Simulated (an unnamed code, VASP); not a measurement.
# CaS (Oldhamite): VASP beside the unnamed code

Wanted: the spread between two codes on one cell, functional and k mesh. The cell is taken from a series of runs on this material, whose earlier steps may have relaxed, scaled, displaced or heated it; both programs get it as it stands.

Program: the unnamed code. Level of theory: plane waves, with VASP 6.6.1 beside it; PBE with D3(BJ). Results are calculated unless marked as measured.

## (1) The starting structure

Symmetry: Fm-3m, No. 225, cubic system. Conventional cell: a = 5.686 Å, b = 5.686 Å, c = 5.686 Å, α = 90.00°, β = 90.00°, γ = 90.00°. Nearest to Ca lie 6 S at 2.84 Å. Nearest to S lie 6 Ca at 2.84 Å. Farther neighbours and most contacts between anions are not listed.

As a file:

```xyz
2
Lattice="0.0000 2.8430 2.8430 2.8430 0.0000 2.8430 2.8430 2.8430 0.0000" Properties=species:S:1:pos:R:3 pbc="T T T"
Ca    0.0000    0.0000    0.0000
S     2.8430    2.8430    2.8430
```

## (2) VASP: relaxation of cell and atoms, PBE with D3(BJ)

The relaxed volume is the usual yardstick between codes: in a stiff, nearly cubic crystal its relative difference is about their pressure difference at one cell divided by the bulk modulus.

Lines of VASP's logs that name or quote its potential files are left out.

The input, INCAR:

```
PREC     = Accurate       # precision mode
ENCUT    = 600            # plane-wave cutoff, eV
EDIFF    = 1E-7           # SCF threshold, eV
ISMEAR   = 0              # smearing method
SIGMA    = 0.02           # smearing width, eV
LREAL    = False          # projectors in reciprocal space
LASPH    = True           # aspherical terms in the spheres
NELM     = 80             # most SCF steps
ALGO     = Normal         # electronic algorithm
ISIF     = 3              # what is computed and relaxed
LWAVE    = False          # write WAVECAR
LCHARG   = False          # write CHGCAR
GGA      = PE             # functional
IVDW     = 12             # dispersion correction
IBRION   = 2              # ionic algorithm
NSW      = 80             # ionic steps
EDIFFG   = -0.005         # ionic threshold
```

The input, POSCAR:

```
CaS
1.0
    0.0000000000      2.8430000000      2.8430000000
    2.8430000000      0.0000000000      2.8430000000
    2.8430000000      2.8430000000      0.0000000000
Ca S
1 1
Direct
    0.0000000000      0.0000000000      0.0000000000
    0.5000000000      0.5000000000      0.5000000000
```

The input, KPOINTS:

```
Automatic mesh
0
Gamma
  8 8 8
```

The projector-augmented-wave data sets are Ca_sv and S (PBE family, release 64).

On the command line:

```bash
$ mpirun -np 1 vasp_std > vasp.out
```

Numbers of over 12 decimals in the logs are rounded to 6 here.

The log of the run:

```text
[banner, memory and clock lines left out]
POSCAR found type information on POSCAR CaS
 POSCAR found :  2 types and       2 ions
 LDA part: xc-table for (Slater+PW92), standard interpolation
 POSCAR, INCAR and KPOINTS ok, starting setup
 FFT: planning ... GRIDC
 FFT: planning ... GRID_SOFT
 FFT: planning ... GRID
 WAVECAR not read
 entering main loop
N       E                     dE             d eps       ncg     rms          rms(c)
DAV:   1     0.118977448301E+03    0.11898E+03   -0.85820E+03   696   0.141E+03
DAV:   2    -0.450405777202E+01   -0.12348E+03   -0.11790E+03   776   0.300E+02
DAV:   3    -0.103373654123E+02   -0.58333E+01   -0.57867E+01   924   0.632E+01
DAV:   4    -0.106159203235E+02   -0.27855E+00   -0.27829E+00  1240   0.123E+01
DAV:   5    -0.106182841199E+02   -0.23638E-02   -0.23636E-02   880   0.120E+00    0.505E+00
DAV:   6    -0.103637045882E+02    0.25458E+00   -0.63297E-01   864   0.405E+00    0.350E+00
DAV:   7    -0.103570121582E+02    0.66924E-02   -0.15174E-01  1108   0.250E+00    0.175E+00
DAV:   8    -0.103629821162E+02   -0.59700E-02   -0.21467E-02   848   0.139E+00    0.157E-01
DAV:   9    -0.103630075932E+02   -0.25477E-04   -0.18401E-03   892   0.382E-01    0.103E-01
DAV:  10    -0.103632819202E+02   -0.27433E-03   -0.56219E-04  1020   0.197E-01    0.308E-02
DAV:  11    -0.103633131528E+02   -0.31233E-04   -0.15060E-04   908   0.121E-01    0.207E-02
DAV:  12    -0.103633118836E+02    0.12692E-05   -0.13203E-05   896   0.263E-02    0.483E-03
DAV:  13    -0.103633116999E+02    0.18370E-06   -0.67822E-07   948   0.732E-03    0.587E-04
DAV:  14    -0.103633116656E+02    0.34245E-07   -0.11978E-07   724   0.310E-03
   1 F= -.11035730E+02 E0= -.11035730E+02  d E =-.110357E+02
       N       E                     dE             d eps       ncg     rms          rms(c)
DAV:   1    -0.104229093125E+02   -0.59598E-01   -0.21681E+00   752   0.159E+01    0.192E+00
DAV:   2    -0.103635383826E+02    0.59371E-01   -0.15203E-01   788   0.408E+00    0.833E-01
DAV:   3    -0.103458347400E+02    0.17704E-01   -0.74505E-02  1196   0.252E+00    0.394E-01
DAV:   4    -0.103465644254E+02   -0.72969E-03   -0.17431E-03   884   0.491E-01    0.224E-01
DAV:   5    -0.103472594165E+02   -0.69499E-03   -0.25875E-03  1120   0.176E-01    0.408E-02
DAV:   6    -0.103472297115E+02    0.29705E-04   -0.38014E-05   968   0.473E-02    0.259E-02
DAV:   7    -0.103472254778E+02    0.42336E-05   -0.73228E-05  1108   0.490E-02    0.230E-02
DAV:   8    -0.103472204325E+02    0.50453E-05   -0.67910E-06  1288   0.204E-02    0.820E-03
DAV:   9    -0.103472195931E+02    0.83941E-06   -0.81707E-07  1212   0.930E-03    0.187E-03
DAV:  10    -0.103472193710E+02    0.22212E-06   -0.18358E-08   540   0.163E-03    0.893E-04
DAV:  11    -0.103472192005E+02    0.17050E-06   -0.96184E-09   496   0.143E-03    0.141E-04
DAV:  12    -0.103472192201E+02   -0.19631E-07   -0.18286E-09   508   0.533E-04
   2 F= -.11040410E+02 E0= -.11040410E+02  d E =-.468001E-02
       N       E                     dE             d eps       ncg     rms          rms(c)
DAV:   1    -0.103539217157E+02   -0.67025E-02   -0.74332E-02   744   0.299E+00    0.341E-01
DAV:   2    -0.103519830975E+02    0.19386E-02   -0.53237E-03   820   0.743E-01    0.157E-01
DAV:   3    -0.103513565345E+02    0.62656E-03   -0.26960E-03  1180   0.480E-01    0.687E-02
DAV:   4    -0.103513730778E+02   -0.16543E-04   -0.68149E-05   876   0.987E-02    0.408E-02
DAV:   5    -0.103513832008E+02   -0.10123E-04   -0.86433E-05  1136   0.334E-02    0.723E-03
DAV:   6    -0.103513838804E+02   -0.67953E-06   -0.18791E-06  1132   0.810E-03    0.377E-03
DAV:   7    -0.103513840782E+02   -0.19778E-06   -0.11710E-06  1140   0.504E-03    0.207E-03
DAV:   8    -0.103513838131E+02    0.26504E-06   -0.42414E-08   536   0.158E-03    0.126E-03
DAV:   9    -0.103513838847E+02   -0.71533E-07   -0.41383E-08   468   0.186E-03
   3 F= -.11040673E+02 E0= -.11040673E+02  d E =-.494265E-02
[... lines that VASP prints between these steps are left out, but for these:]
 reached required accuracy - stopping structural energy minimisation
```

OUTCAR, selected parts (step 2):

```text
 ion  position               nearest neighbor table
   1  0.000  0.000  0.000-   2 2.84   2 2.84   2 2.84   2 2.84   2 2.84   2 2.84
   2  0.500  0.500  0.500-   1 2.84   1 2.84   1 2.84   1 2.84   1 2.84   1 2.84

----------------------------------------------------------------------------------------

  volume of cell :      45.9579

  direct lattice vectors                    reciprocal lattice vectors
     0.000000000  2.843000000  2.843000000    -0.175870559  0.175870559  0.175870559
     2.843000000  0.000000000  2.843000000     0.175870559 -0.175870559  0.175870559
     2.843000000  2.843000000  0.000000000     0.175870559  0.175870559 -0.175870559

 Following reciprocal coordinates:
            Coordinates               Weight
  0.000000  0.000000  0.000000      1.000000
  0.125000  0.000000  0.000000      8.000000
  0.250000  0.000000  0.000000      8.000000
  0.375000  0.000000  0.000000      8.000000
  0.500000  0.000000  0.000000      4.000000
  0.125000  0.125000  0.000000      6.000000
  0.250000  0.125000  0.000000     24.000000
  0.375000  0.125000  0.000000     24.000000
  0.500000  0.125000  0.000000     24.000000
 -0.375000  0.125000  0.000000     24.000000
 -0.250000  0.125000  0.000000     24.000000
 -0.125000  0.125000  0.000000     12.000000
  0.250000  0.250000  0.000000      6.000000
  0.375000  0.250000  0.000000     24.000000
  0.500000  0.250000  0.000000     24.000000
 -0.375000  0.250000  0.000000     24.000000
 -0.250000  0.250000  0.000000     12.000000
  0.375000  0.375000  0.000000      6.000000
[...]
2     -17.3218      2.00000
      3     -17.1752      2.00000
      4     -17.1672      2.00000
      5      -7.6451      2.00000
      6      -0.0521      2.00000
      7       1.5843      2.00000
      8       1.7713      2.00000
      9       7.8288      0.00000
     10       9.0710      0.00000
     11       9.3009      0.00000
     12       9.4939      0.00000

 k-point    10 :      -0.3750    0.1250    0.0000
  band No.  band energies     occupation
      1     -36.1493      2.00000
      2     -17.3138      2.00000
      3     -17.1796      2.00000
      4     -17.1613      2.00000
      5      -7.6811      2.00000
      6       0.0357      2.00000
      7       1.6616      2.00000
      8       1.7517      2.00000
      9       7.9572      0.00000
     10       8.7885      0.00000
     11       9.0648      0.00000
     12       9.6459      0.00000

 k-point    11 :      -0.2500    0.1250    0.0000
  band No.  band energies     occupation
      1     -36.1531      2.00000
      2     -17.2664      2.00000
      3     -17.1758      2.00000
      4     -17.1535      2.00000
      5      -7.9206      2.00000
      6       0.6510      2.00000
      7       1.9709      2.00000
      8       2.0063      2.00000
      9       7.4773      0.00000
     10       8.0253      0.00000
     11       8.6749      0.00000
     12       8.8250      0.00000

 k-point    12 :      -0.1250    0.1250    0.0000
  band No.  band energies     occupation
      1     -36.1578      2.00000
      2     -17.2088      2.00000
      3     -17.1632      2.00000
      4     -17.1483      2.00000
      5      -8.2034      2.00000
      6       1.5351      2.00000
      7       2.3522      2.00000
      8       2.4741      2.00000
      9       7.2497      0.00000
     10       7.4760      0.00000
     11       7.8619      0.00000
     12       7.9948      0.00000

 [... further k-points ...]

------------------------ aborting loop because EDIFF is reached ----------------------------------------

 Edisp (eV)   -0.68929

 E8    (eV) :    -0.3042

  FORCE on cell =-STRESS in cart. coord.  units (eV):
  Direction    XX          YY          ZZ          XY          YZ          ZX
  --------------------------------------------------------------------------------------
  augment     9.17997     9.17997     9.17997    -0.00000    -0.00000    -0.00000
  -------------------------------------------------------------------------------------
  Total       0.00102     0.00102     0.00102     0.00000    -0.00000     0.00000
  in kB       0.03660     0.03660     0.03660     0.00000    -0.00000     0.00000
  external pressure =        0.04 kB  Pullay stress =        0.00 kB

 VOLUME and BASIS-vectors are now :
 -----------------------------------------------------------------------------
  energy-cutoff  :      600.00
  volume of cell :       44.86
      direct lattice vectors                 reciprocal lattice vectors
     0.000000000  2.820265360  2.820265360    -0.177288282  0.177288282  0.177288282
     2.820265360  0.000000000  2.820265360     0.177288282 -0.177288282  0.177288282
     2.820265360  2.820265360  0.000000000     0.177288282  0.177288282 -0.177288282

 POSITION                                       TOTAL-FORCE (eV/Angst)
 -----------------------------------------------------------------------------------
      0.00000      0.00000      0.00000         0.000000     -0.000000      0.000000
      2.82027      2.82027      2.82027        -0.000000      0.000000     -0.000000
 -----------------------------------------------------------------------------------
    total drift:                                0.000000     -0.000000     -0.000000

  FREE ENERGIE OF THE ION-ELECTRON SYSTEM (eV)
  ---------------------------------------------------
  free  energy   TOTEN  =       -11.0406730314 eV

  energy  without entropy=      -11.0406730314  energy(sigma->0) =      -11.04067303

 reached required accuracy - stopping structural energy minimisation

[... 12 further parts left out ...]
```

## (3) the unnamed code: relaxation of cell and atoms, PBE with D3(BJ)

The unnamed code runs on its default PAW (the set named soft_2) files.

The same cell, functional, mesh and smearing now go to the unnamed code, which takes its cutoff from its data sets.

The input, input.yaml:

```yaml
crystal:
  lattice:
    - [0.0, 2.843, 2.843]
    - [2.843, 0.0, 2.843]
    - [2.843, 2.843, 0.0]
  atoms:
    - { symbol: Ca, position: [0.0, 0.0, 0.0] }
    - { symbol: S, position: [0.5, 0.5, 0.5] }
kpoints:
  mp_grid: { grid: [8, 8, 8] }
hamiltonian:
  xc: pbe
  dispersion: d3bj
scf:
  occupations: { method: gaussian, width: 0.02 }
output:
  forces: true
  stress: true
  eigenvalues: true
  write_density: true
  write_potential: true
  elf: true
  volumetric_format: npy
relax:
  adjacent_minimum: "off"
  f_tol: 0.005
  max_steps: 60
  cell: { stress_tol: 0.03 }
```

On the command line:

```bash
$ dft run input.yaml --threads 4 --pin off --max-ram 8192MiB --backend cpu --events-out ev --progress --plain --runs-dir out
```

The log of the run:

```text
Engine: dft, x86_64-unknown-linux-gnu
Pseudopotentials: kind: paw
Pseudopotential: Ca, paw, valence charge 10, recommended cutoff 420 eV (normal), Ca.paw
Pseudopotential: S, paw, valence charge 6, recommended cutoff 420 eV (normal), S.paw
Functional definition: PBE
  parameter kappa = 0.804
  parameter beta = 0.066725
  exchange = pbe_x(kappa = kappa, mu = beta*pi^2/3)
  correlation = pbe_c(beta = beta)
Crystal: 2 atoms, lattice volume = 45.958 Å³
Basis set: ecut = 420 eV, 893 PW (Γ), exchange–correlation on 54×54×54 points (8 copies of the dense FFT grid, shifted against one another)
Bands: 12, of which v1, the nominal top of the filled ones, is band 8 counted from 1 (7 counted from 0)
Symmetry: 48 space group operations
Space group: Fm-3m (ITA 225), of the structure as read, at distance tolerance 3.6e-5 Å
k-points: 29 of 512
Non-local potential: Ca, projectors of the file, l = 0: 3, l = 1: 2, l = 2: 2
Non-local potential: S, projectors of the file, l = 0: 2, l = 1: 2, l = 2: 2
PAW form: soft (Blöchl's): semilocal exchange-correlation on the pseudo side does not see the compensation charge
PAW one-centre angular grid: Ca, 110 points (default); XC on 64 Gauss nodes
PAW one-centre angular grid: S, 110 points (default); XC on 64 Gauss nodes
Initial density: superposition of atomic densities (neutral atoms: chi_scale 0, normalization atom), corrected by the library's trained network
Initial wavefunctions: pseudopotential atomic-orbital guess
Functional: x = pbe(κ = 0.804, μ = 0.219515), c = pbe(β = 0.066725)
SCF iter   1: F=—  HF=-2723.933258 eV  |F-HF|=—  |Δ(HF+E_count)|=         —  Δρ=3.79e-4  dr2=4.14e-5  ethr=1.77e-3  ⟨swp⟩=7.5  Hψ=2491  notcnv=0
preconditioner: auto → none  [insulator: Δε(μ)=2.346 eV  Ē_g=16.327 eV  σ=0.020 eV  W_gap=1.00  n_scr=14 (ndim 8)  ℏωp=20.5 eV  f_vac=0.000  D(μ)=0.00/eV (n_scr^D=0)  ε∞_Penn≈2.6]
SCF iter   2: F=—  HF=-2723.933134 eV  |F-HF|=—  |Δ(HF+E_count)|=   1.24e-4  Δρ=3.47e-4  dr2=9.35e-5  ethr=2.59e-7  ⟨swp⟩=3.0  Hψ=935  notcnv=0
SCF iter   3: F=—  HF=-2723.933120 eV  |F-HF|=—  |Δ(HF+E_count)|=   1.35e-5  Δρ=1.18e-4  dr2=5.72e-6  ethr=2.59e-7  ⟨swp⟩=2.2  Hψ=489  notcnv=0
SCF iter   4: F=—  HF=-2723.933136 eV  |F-HF|=—  |Δ(HF+E_count)|=   1.52e-5  Δρ=4.03e-5  dr2=6.28e-7  ethr=3.58e-8  ⟨swp⟩=2.0  Hψ=548  notcnv=0
SCF iter   5: F=—  HF=-2723.933137 eV  |F-HF|=—  |Δ(HF+E_count)|=   1.27e-6  Δρ=1.78e-5  dr2=2.24e-7  ethr=3.92e-9  ⟨swp⟩=3.0  Hψ=581  notcnv=0
SCF iter   6: F=-2723.933137 eV  HF=-2723.933137 eV  |F-HF|=3.26e-8  |Δ(HF+E_count)|=   1.64e-8  Δρ=7.24e-6  dr2=4.03e-8  ethr=6.25e-10  ⟨swp⟩=8.3  Hψ=1792  notcnv=0
SCF 1 converged in 6 iterations: F = -2723.933137 eV  dr2 = 4.03e-8
  greatest PAW one-centre occupation: 0.995 electrons in one spin orbital (limit 2), on the Ca atom at site 0 (counted from 0), in its partial waves of l = 0
relax step   1: F+E_penalty+E_count = -2723.93313681 eV  Δ(F+E_penalty+E_count) = +0.000e0 eV  max|allowed force component| = 4.207e-30 eV/Å  Δτ_max = 0.0000 Å  P = -1.616 GPa  Ω = 45.958 Å³  (6 SCF iters, dr2 threshold 1.00e-7 eV, accepted)
[...]
relax step   2: F+E_penalty+E_count = -2723.93762736 eV  Δ(F+E_penalty+E_count) = -4.491e-3 eV  max|allowed force component| = 9.861e-31 eV/Å  Δτ_max = 0.0000 Å  P = +0.975 GPa  Ω = 44.032 Å³  energy of the carried Pulay correction = +6.579e-5 eV  (5 SCF iters, dr2 threshold 2.00e-7 eV, accepted)
[...]
relax step   3: F+E_penalty+E_count = -2723.93962758 eV  Δ(F+E_penalty+E_count) = -2.000e-3 eV  max|allowed force component| = 2.095e-30 eV/Å  Δτ_max = 0.0000 Å  P = -0.041 GPa  Ω = 44.738 Å³  energy of the carried Pulay correction = +4.136e-5 eV  (4 SCF iters, dr2 threshold 2.00e-7 eV, accepted)
[...]
relax step   4: F+E_penalty+E_count = -2723.93963243 eV  Δ(F+E_penalty+E_count) = -4.857e-6 eV  max|allowed force component| = 1.381e-30 eV/Å  Δτ_max = 0.0000 Å  P = -0.001 GPa  Ω = 44.708 Å³  energy of the carried Pulay correction = +4.237e-5 eV  (4 SCF iters, dr2 threshold 4.30e-9 eV, accepted)
[...]
relax step   5: F+E_penalty+E_count = -2723.93959214 eV  Δ(F+E_penalty+E_count) = +4.029e-5 eV  max|allowed force component| = 1.298e-30 eV/Å  Δτ_max = 0.0000 Å  P = -0.001 GPa  Ω = 44.708 Å³  stress off target by 9.64e-4 GPa  SCF on the basis re-selected at this cell (its energy is not comparable with the rows above)  (6 SCF iters)
basis re-selected at this cell: Δ(F+E_penalty+E_count) = +4.029e-5 eV, ΔP = -0.000 GPa vs the last step (what re-selecting the basis moved, of the pressure what is left beyond the Pulay correction that the steps carried, after the strain that the cell walked since its last selection, with what the two solves' SCF thresholds leave and, on support functions, any second-order correction that the steps lacked; it is no m [...]
SCF converged after 6 iterations
Free energy (F): -2723.939592 eV
Harris-Foulkes:  -2723.939592 eV  (|F-HF|=3.18e-12)
Internal energy: -2723.939592 eV  (E = F + TS)
E sigma→0 (E₀):  -2723.939592 eV
Fermi energy:    7.452203 eV
--- Per-component energies (eV) ---
  E_band       = -128.853803
  E_kinetic    = 387.569163
  E_local      = -809.679519  (includes V_loc(G=0)·N_el)
  E_nonlocal   = 91.784787
  E_hartree    = 266.165428
  E_xc         = -236.411337
  E_vxc        = -261.348529  (∫ρ·V_xc dr)
  E_paw        = -1458.725809  (= ΣΔE_a)
  E_vpaw       = -69.510567  (= ΣTr[D̂ρ^β])
  E_aug_tail   = -0.000005  (compensation charges beyond the density's cutoff)
  E_ewald      = -963.950352
  E_disp       = -0.691948  (pairwise vdW)
  E_smearing   = -0.000000  (= −TS)
  E_closure    = 0.000000  (closes the sum)
  Σ components = -2723.939592   (vs F -2723.939592, Δ=0.00e0)
--- Forces (eV/Å), atoms counted from 1 ---
  atom   1  Ca    -0.00000000     0.00000000    -0.00000000
  atom   2  S      0.00000000    -0.00000000    -0.00000000
  max |Σ_I F_I| component: 3.09e-30 eV/Å
--- Stress (GPa, compression-positive) ---
       -0.000964      -0.000000      -0.000000
       -0.000000      -0.000964      -0.000000
       -0.000000      -0.000000      -0.000964
  P = ⅓ Tr σ = -0.0010 GPa (-0.010 kbar)
--- Band table (eV; the first three rows and the last of 29) ---
  k-point 0: bands = [... 4 lower, -5.1189, 6.3090, 6.3090, 6.3090, 10.4659, 10.4659, 10.4659, 10.6696]
  k-point 1: bands = [... 4 lower, -5.0027, 5.6307, 6.0696, 6.0696, 10.4874, 10.7039, 10.7039, 11.4296]
  k-point 2: bands = [... 4 lower, -4.7075, 4.4284, 5.6020, 5.6020, 10.6213, 11.3073, 11.3073, 12.5783]
  k-point 28: bands = [... 4 lower, -4.3307, 4.4696, 4.4696, 4.6977, 11.1668, 11.1668, 12.4005, 12.8692]
--- Relaxed structure (4 steps of the walk, 4 accepted, 1 SCFs on fresh bases) ---
  F+E_penalty+E_count = -2723.93959214 eV   max|allowed force component| = 1.298e-30 eV/Å   (the final SCF, on the basis selected at the relaxed cell)
  cell:  # Å, volume = 44.7085 Å³
    - [0, 2.816998, 2.816998]
    - [2.816998, 0, 2.816998]
    - [2.816998, 2.816998, 0]
  atoms:
    - { symbol: Ca, position: [0, 0, 0] }
    - { symbol: S, position: [0.5, 0.5, 0.5] }
```

The job ended after 1.5 s (4 threads of Intel Xeon 6975P-C (Granite Rapids), shared host; peak memory 0.39 GiB).

Reading the cycles: dr2 is the Hartree energy of the density residual (eV), the measure of convergence; HF is the Harris–Foulkes estimate of the energy, which meets the free energy F at convergence.

## (4) Side by side

Known differences besides the potentials themselves: the cutoff is 420 eV in the unnamed code and 600 eV in VASP; the unnamed code adds a Pulay correction to the stress that steers its cell, VASP none. Total energies have different zeros and are not compared.

Both answers:

| quantity | unnamed code | VASP | difference |
| --- | --- | --- | --- |
| volume (Å³) | 44.71 | 44.86 | -0.35 % |
| edge a after relaxation, in the typed setting (Å) | 3.984 | 3.989 | -0.12 % |

## (5) Results

| Item | Value |
| --- | --- |
| difference in volume (relaxation of cell and atoms, PBE with D3(BJ)) | -0.35 % |

What this shows: The difference in volume is -0.35 % (relaxation of cell and atoms, PBE with D3(BJ)), within the 1.2 % picked in this series as the mark of a large difference, as far as the stopping tolerances let one tell. How closely two codes agree says nothing of how well the functional describes the real material.

[Lines on the potential files, build, host, timing and source positions are cut from VASP's logs without a mark.]

[Logs are printed without paths, hosts, clocks, repeated set-up lines and the standing remarks that a program may print on its own settings, such as how far it seeks lower states.]

[Hosts, paths, dates, database ids (printed as entryN), source tags and the programs' standing remarks are cut or masked in the printed files.]

[VASP runs that did not converge can be left out without a line of their own.]
